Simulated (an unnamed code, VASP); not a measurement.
# GaCuSe2: VASP beside the unnamed code, part 2 of 2

One calculation is typed for both programs; each brings its own data sets. How far apart do they land? The cell is taken from a series of runs on this material, whose earlier steps may have relaxed, scaled, displaced or heated it; both programs get it as it stands.

VASP 6.6.1 and the unnamed code.

So far. Step 4 (Differences): The largest component of a force difference here is 17 meV/Å. A gap on the mesh is an upper bound, since the band edges may lie between its points.

## Step 5: VASP: single point, PBE, pair 2

Level of this step: PBE, no spin polarisation; plane waves and PAW (Ga_d, Cu, Se) (VASP).

A single point takes one fixed geometry, so differences don't come from the geometry; what else differs is listed under the comparison. The cell compared in this pair holds 177.55 Å³, against 158.87 Å³ for the pair before.

Contents of INCAR:

```
SYSTEM = GaCuSe2
PREC = Accurate
ENCUT = 600
EDIFF = 1E-06
NELM = 120
ISMEAR = -1
SIGMA = 0.02
LREAL = .FALSE.
ALGO = Normal
GGA = PE
NBANDS = 44
LASPH = .TRUE.
LORBIT = 11
LWAVE = .FALSE.
LCHARG = .FALSE.
ISIF = 2
GGA_COMPAT = .FALSE.
KPAR = 2
```

Contents of POSCAR:

```
GaCuSe2
1.0
   -2.8095500000      2.8095500000      5.6232600000
    2.8095500000     -2.8095500000      5.6232600000
    2.8095500000      2.8095500000     -5.6232600000
Ga Cu Se
2 2 4
Direct
    0.5000000000      0.5000000000      0.0000000000
    0.2500000000      0.7500000000      0.5000000000
    1.0000000000      0.0000000000      0.0000000000
    0.7500000000      0.2500000000      0.5000000000
    0.3750000000      0.3683746378      0.4933746378
    0.6316253622      0.1250000000      0.0066253622
    0.8750000000      0.8816253622      0.5066253622
    0.1183746378      0.6250000000      0.9933746378
```

Contents of KPOINTS:

```
Automatic mesh
0
Gamma
6 6 6
0 0 0
```

PAW data sets: Ga_d, Cu and Se (PBE family, release 64).

Launch:

```
$ mpirun -np 2 vasp_std
```

Numbers of over 12 decimals in the logs are rounded to 6 here.

The program printed:

```text
[... set-up lines as in an earlier step ...]
 entering main loop
       N       E                     dE             d eps       ncg     rms          rms(c)
DAV:   1     0.750363491217E+03    0.75036E+03   -0.34173E+04  2688   0.239E+03
DAV:   2     0.111189345724E+03   -0.63917E+03   -0.62090E+03  2656   0.602E+02
DAV:   3    -0.210136140202E+02   -0.13220E+03   -0.12805E+03  3184   0.227E+02
DAV:   4    -0.323403255756E+02   -0.11327E+02   -0.11153E+02  3704   0.636E+01
[...]
DAV:  14    -0.311087314642E+02   -0.91085E-05   -0.54321E-05  3784   0.118E-01    0.132E-02
DAV:  15    -0.311087280397E+02    0.34245E-05   -0.19322E-05  3012   0.887E-02    0.276E-03
DAV:  16    -0.311087286816E+02   -0.64184E-06   -0.39118E-06  2616   0.102E-02
   1 F= -.31108729E+02 E0= -.31108672E+02  d E =-.114015E-03
```

Parts of OUTCAR (step 5):

```text
  Total        1.7167924      1.7167924      1.3809670      0.0000000     -0.0000000      0.0000000
  in kB       15.4919708     15.4919708     12.4615540      0.0000000     -0.0000000      0.0000000
  external PRESSURE =      14.4818319 kB  Pullay stress =       0.0000000 kB

 POSITION                                       TOTAL-FORCE (eV/Angst)
 -----------------------------------------------------------------------------------
      0.00000      0.00000      5.62326         0.000000     -0.000000     -0.000000
      2.80955     -0.00000      2.81163         0.000000      0.000000      0.000000
      0.00000      0.00000      0.00000         0.000000      0.000000     -0.000000
     -0.00000      2.80955      2.81163         0.000000      0.000000      0.000000
      1.36755      1.40478      1.40581         0.008359      0.000000      0.000000
     -1.40478      1.44200      4.21745         0.000000     -0.008359     -0.000000
      1.44200      1.40477      7.02907        -0.008359      0.000000     -0.000000
      4.21433      1.36755     -1.40582         0.000000      0.008359      0.000000
 -----------------------------------------------------------------------------------
    total drift:                               -0.000001     -0.000001     -0.000001

  FREE ENERGIE OF THE ION-ELECTRON SYSTEM (eV)
  ---------------------------------------------------
  free  energy   TOTEN  =       -31.1087286816 eV

  energy  without entropy=      -31.1086146663  energy(sigma->0) =      -31.10867167

[... 1 part as in an earlier step ...]

[... 2 further parts left out ...]
[key lines of the parts left out:]
E-fermi :   3.9010
```

The run ends at a pressure of 1.45 GPa, with forces up to 0.0084 eV/Å.

## Step 6: unnamed code: single point, PBE, pair 2

The same cell, functional, mesh and smearing now go to the unnamed code, which takes its cutoff from its data sets.

The cell is taken from a series of runs on this material, whose earlier steps may have relaxed, scaled, displaced or heated it; both programs get it as it stands.

Contents of input.yaml:

```yaml
crystal:
  lattice:
    - [-2.80955, 2.80955, 5.62326]
    - [2.80955, -2.80955, 5.62326]
    - [2.80955, 2.80955, -5.62326]
  atoms:
    - { symbol: Ga, position: [0.5, 0.5, 0.0] }
    - { symbol: Ga, position: [0.25, 0.75, 0.5] }
    - { symbol: Cu, position: [0.0, 0.0, 0.0] }
    - { symbol: Cu, position: [0.75, 0.25, 0.5] }
    - { symbol: Se, position: [0.375, 0.3683746378, 0.4933746378] }
    - { symbol: Se, position: [0.6316253622, 0.125, 1.0066253622] }
    - { symbol: Se, position: [0.875, 0.8816253622, 0.5066253622] }
    - { symbol: Se, position: [0.1183746378, 0.625, -0.0066253622] }
kpoints:
  mp_grid: { grid: [6, 6, 6] }
  band_path:
    path:
      - [0.0, 0.0, 0.0]
      - [0.0, 0.0, 0.5]
      - [0.25, 0.25, 0.25]
      - [0.0, 0.5, 0.0]
      - [0.5, 0.5, -0.5]
      - [0.31492883, 0.68507117, -0.31492883]
      - [-0.31492883, 0.31492883, 0.31492883]
      - [-0.12985765, 0.12985765, 0.5]
    npoints: 1
hamiltonian:
  xc: pbe
  pseudopotentials: { kind: paw, paw: { folder: soft_1 } }
scf:
  occupations: { method: fermi_dirac, width: 0.02 }
  n_extra_bands: 6
output:
  eigenvalues: true
  forces: true
  stress: true
```

Launch:

```
$ dft run input.yaml --threads 3 --pin off --max-ram 92160MiB --backend cuda --events-out ev --progress --plain --runs-dir out --devices 1 --max-vram 13GiB
```

The program printed:

```text
[...]
GPUs: using 1 of 1 available (devices: 1).
[...]
GPU FFT provider: cuFFT
GPU libraries: cuBLAS 13.8.2, cuFFT 12.4.0, cuSOLVER 12.3.4
Crystal: 8 atoms, lattice volume = 177.550 Å³
Basis set: ecut = 420 eV, 3491 PW (Γ), exchange–correlation on 96×96×96 points (8 copies of the dense FFT grid, shifted against one another)
[...]
k-point 0: bands = [... 60 lower, 6.7110, 8.1934, 8.1934, 8.2688, 8.3463, 10.2375, 10.4330, 12.1773, ... 2 higher]
  k-point 1: bands = [... 60 lower, 6.8567, 7.1507, 7.9174, 8.1276, 9.4848, 10.4059, 11.2419, 11.8997, ... 2 higher]
  k-point 2: bands = [... 60 lower, 7.0461, 7.0697, 7.5881, 7.9573, 9.8492, 10.0606, 11.4396, 11.6927, ... 2 higher]
  k-point 29: bands = [... 60 lower, 7.0871, 7.0871, 7.3890, 7.3890, 9.9922, 9.9922, 10.1950, 10.1950, ... 2 higher]
[key lines of the parts left out:]
SCF converged after 11 iterations
Free energy (F): -42696.580732 eV
Fermi energy:    8.308393 eV
P = ⅓ Tr σ = 1.2663 GPa (12.663 kbar)
```

Elapsed: 14 s, on 1 × NVIDIA H100 80GB HBM3 (shared by up to 6 runs) with 3 threads of AMD EPYC 7R13 (Zen 3), shared host; peak memory 1 GiB.

## Step 7: Side by side

What differs besides the data sets and the points named for the pairs above, as far as they apply: the data sets hold 128 valence electrons in the unnamed code (on its PAW soft_1 files) and 72 in VASP. Total energies have different zeros and are not compared.

Both answers:

```csv
quantity,unnamed code,VASP,difference
pressure (GPa),1.27,1.45,-0.18
gap on the k mesh (eV),0.077,0.097,-0.019
```

The largest component of a force difference here is 14 meV/Å. A gap on the mesh is an upper bound, since the band edges may lie between its points.

## Step 8: unnamed code: single point, PBE, pair 3

With cell and atoms fixed, the geometry can't cause a difference; cores, projectors, grids and the points listed under the comparison can. The cell compared in this pair holds 184.67 Å³, against 177.55 Å³ for the pair before.

The cell is taken from a series of runs on this material, whose earlier steps may have relaxed, scaled, displaced or heated it; both programs get it as it stands.

input.yaml, the sections that differ from step 6:

```yaml
crystal:
  lattice:
    - [-2.8938365, 2.8938365, 5.513]
    - [2.8938365, -2.8938365, 5.513]
    - [2.8938365, 2.8938365, -5.513]
  atoms:
    - { symbol: Ga, position: [0.5, 0.5, 0.0] }
    - { symbol: Ga, position: [0.25, 0.75, 0.5] }
    - { symbol: Cu, position: [0.0, 0.0, 0.0] }
    - { symbol: Cu, position: [0.75, 0.25, 0.5] }
    - { symbol: Se, position: [0.375, 0.3701339472, 0.4951339472] }
    - { symbol: Se, position: [0.6298660528, 0.125, 1.0048660528] }
    - { symbol: Se, position: [0.875, 0.8798660528, 0.5048660528] }
    - { symbol: Se, position: [0.1201339472, 0.625, -0.0048660528] }
# kpoints, hamiltonian, scf, output: as in step 6
```

The program printed:

```text
[...]
GPUs: using 1 of 1 available (devices: 1).
[...]
GPU FFT provider: cuFFT
GPU libraries: cuBLAS 13.8.2, cuFFT 12.4.0, cuSOLVER 12.3.4
Crystal: 8 atoms, lattice volume = 184.670 Å³
Basis set: ecut = 420 eV, 3635 PW (Γ), exchange–correlation on 96×96×96 points (8 copies of the dense FFT grid, shifted against one another)
[...]
k-point 0: bands = [... 60 lower, 6.3133, 7.5922, 7.5922, 7.6764, 7.7772, 9.6171, 9.6479, 11.7056, ... 2 higher]
  k-point 1: bands = [... 60 lower, 6.4234, 6.6165, 7.4528, 7.5185, 8.8339, 9.6956, 10.5273, 11.4148, ... 2 higher]
  k-point 2: bands = [... 60 lower, 6.5734, 6.6688, 7.1257, 7.3489, 9.2332, 9.4169, 10.7038, 11.0024, ... 2 higher]
  k-point 29: bands = [... 60 lower, 6.5828, 6.5828, 6.8630, 6.8630, 9.3874, 9.3874, 9.7825, 9.7825, ... 2 higher]
[key lines of the parts left out:]
SCF converged after 11 iterations
Free energy (F): -42696.560575 eV
Fermi energy:    7.740599 eV
P = ⅓ Tr σ = -1.1156 GPa (-11.156 kbar)
```

Elapsed: 15 s, on 1 × NVIDIA H100 80GB HBM3 (shared by up to 6 runs) with 3 threads of AMD EPYC 7R13 (Zen 3), shared host; peak memory 1 GiB.

## Step 9: VASP: single point, PBE, pair 3

The same cell, functional, mesh and smearing now go to VASP, with its own data sets.

INCAR: that of step 5 with these lines changed.

```diff
@@ -17,2 +17,3 @@
 GGA_COMPAT = .FALSE.
+EFERMI = MIDGAP
 KPAR = 2
```

Contents of POSCAR:

```
GaCuSe2
1.0
   -2.8938365000      2.8938365000      5.5130000000
    2.8938365000     -2.8938365000      5.5130000000
    2.8938365000      2.8938365000     -5.5130000000
Ga Cu Se
2 2 4
Direct
    0.5000000000      0.5000000000      0.0000000000
    0.2500000000      0.7500000000      0.5000000000
    0.0000000000      0.0000000000      0.0000000000
    0.7500000000      0.2500000000      0.5000000000
    0.3750000000      0.3701339472      0.4951339472
    0.6298660528      0.1250000000      0.0048660528
    0.8750000000      0.8798660528      0.5048660528
    0.1201339472      0.6250000000      0.9951339472
```

KPOINTS is that of step 5.

Launch:

```
$ mpirun -np 2 vasp_std
```

The program printed:

```text
[... set-up lines as in an earlier step ...]
 entering main loop
       N       E                     dE             d eps       ncg     rms          rms(c)
DAV:   1     0.741618234113E+03    0.74162E+03   -0.34074E+04  2728   0.234E+03
DAV:   2     0.108606540062E+03   -0.63301E+03   -0.61457E+03  2648   0.603E+02
DAV:   3    -0.215221653801E+02   -0.13013E+03   -0.12647E+03  3232   0.224E+02
DAV:   4    -0.322536906351E+02   -0.10732E+02   -0.10581E+02  3688   0.618E+01
[...]
DAV:  14    -0.310976346805E+02   -0.95032E-05   -0.56500E-05  3712   0.118E-01    0.144E-02
DAV:  15    -0.310976310683E+02    0.36121E-05   -0.17322E-05  2988   0.770E-02    0.406E-03
DAV:  16    -0.310976313679E+02   -0.29954E-06   -0.37834E-06  2852   0.211E-02
   1 F= -.31097631E+02 E0= -.31097522E+02  d E =-.219053E-03
```

Parts of OUTCAR (step 9):

```text
  Total       -1.6249605     -1.6249605     -0.0253524      0.0000000      0.0000000      0.0000000
  in kB      -14.0979972    -14.0979972     -0.2199546      0.0000000      0.0000000      0.0000000
  external PRESSURE =      -9.4719830 kB  Pullay stress =       0.0000000 kB

 POSITION                                       TOTAL-FORCE (eV/Angst)
 -----------------------------------------------------------------------------------
      0.00000      0.00000      5.51300        -0.000000     -0.000000     -0.000000
      2.89384     -0.00000      2.75650        -0.000000     -0.000000      0.000000
      0.00000      0.00000      0.00000        -0.000000     -0.000000     -0.000000
     -0.00000      2.89384      2.75650        -0.000000     -0.000000     -0.000000
      1.41876      1.44692      1.37825         0.013375     -0.000000      0.000000
     -1.44692      1.47508      4.13475        -0.000000     -0.013375     -0.000000
      1.47508      1.44692      6.89125        -0.013375     -0.000000     -0.000000
      4.34075      1.41876     -1.37825        -0.000000      0.013375      0.000000
 -----------------------------------------------------------------------------------
    total drift:                               -0.000003     -0.000003     -0.000004

  FREE ENERGIE OF THE ION-ELECTRON SYSTEM (eV)
  ---------------------------------------------------
  free  energy   TOTEN  =       -31.0976313679 eV

  energy  without entropy=      -31.0974123149  energy(sigma->0) =      -31.09752184

[... 1 part as in an earlier step ...]

[... 2 further parts left out ...]
[key lines of the parts left out:]
E-fermi :   3.4965
```

The run ends at a pressure of -0.95 GPa, with forces up to 0.013 eV/Å.

## Step 10: Differences

What differs besides the data sets and the points named for the pairs above, as far as they apply: the data sets hold 128 valence electrons in the unnamed code (on its PAW soft_1 files) and 72 in VASP. Total energies have different zeros and are not compared.

Compared:

```
              quantity  unnamed  VASP  difference
        pressure (GPa)   -1.12  -0.95       -0.17
gap on the k mesh (eV)   0.101  0.083      +0.018
```

The largest component of a force difference here is 13 meV/Å. A gap on the mesh is an upper bound, since the band edges may lie between its points.

## Step 11: What came out

```
difference in gap on the k mesh (single point, PBE, pair 1) : -0.022 eV
r.m.s. force difference (single point, PBE, pair 1)         : 6.9 meV/Å
difference in gap on the k mesh (single point, PBE, pair 2) : -0.019 eV
difference in gap on the k mesh (single point, PBE, pair 3) : 0.018 eV
```

In words: The r.m.s. force difference is 6.9 meV/Å (single point, PBE, pair 1), within the 12 meV/Å picked in this series as the mark of a large difference. The data sets hold unlike numbers of valence electrons (128 in the unnamed code and 72 in VASP), so part of the differences may come from the potentials. 4 further pairs of this series are not shown here. How closely two codes agree says nothing of how well the functional describes the real material.

[Lines on the potential files, build, host, timing and source positions are cut from VASP's logs without a mark.]

[Logs are printed without paths, hosts, clocks, repeated set-up lines and the standing remarks that a program may print on its own settings, such as how far it seeks lower states.]

[Hosts, paths, dates, database ids (printed as entryN), source tags and the programs' standing remarks are cut or masked in the printed files.]

[VASP runs that did not converge can be left out without a line of their own.]
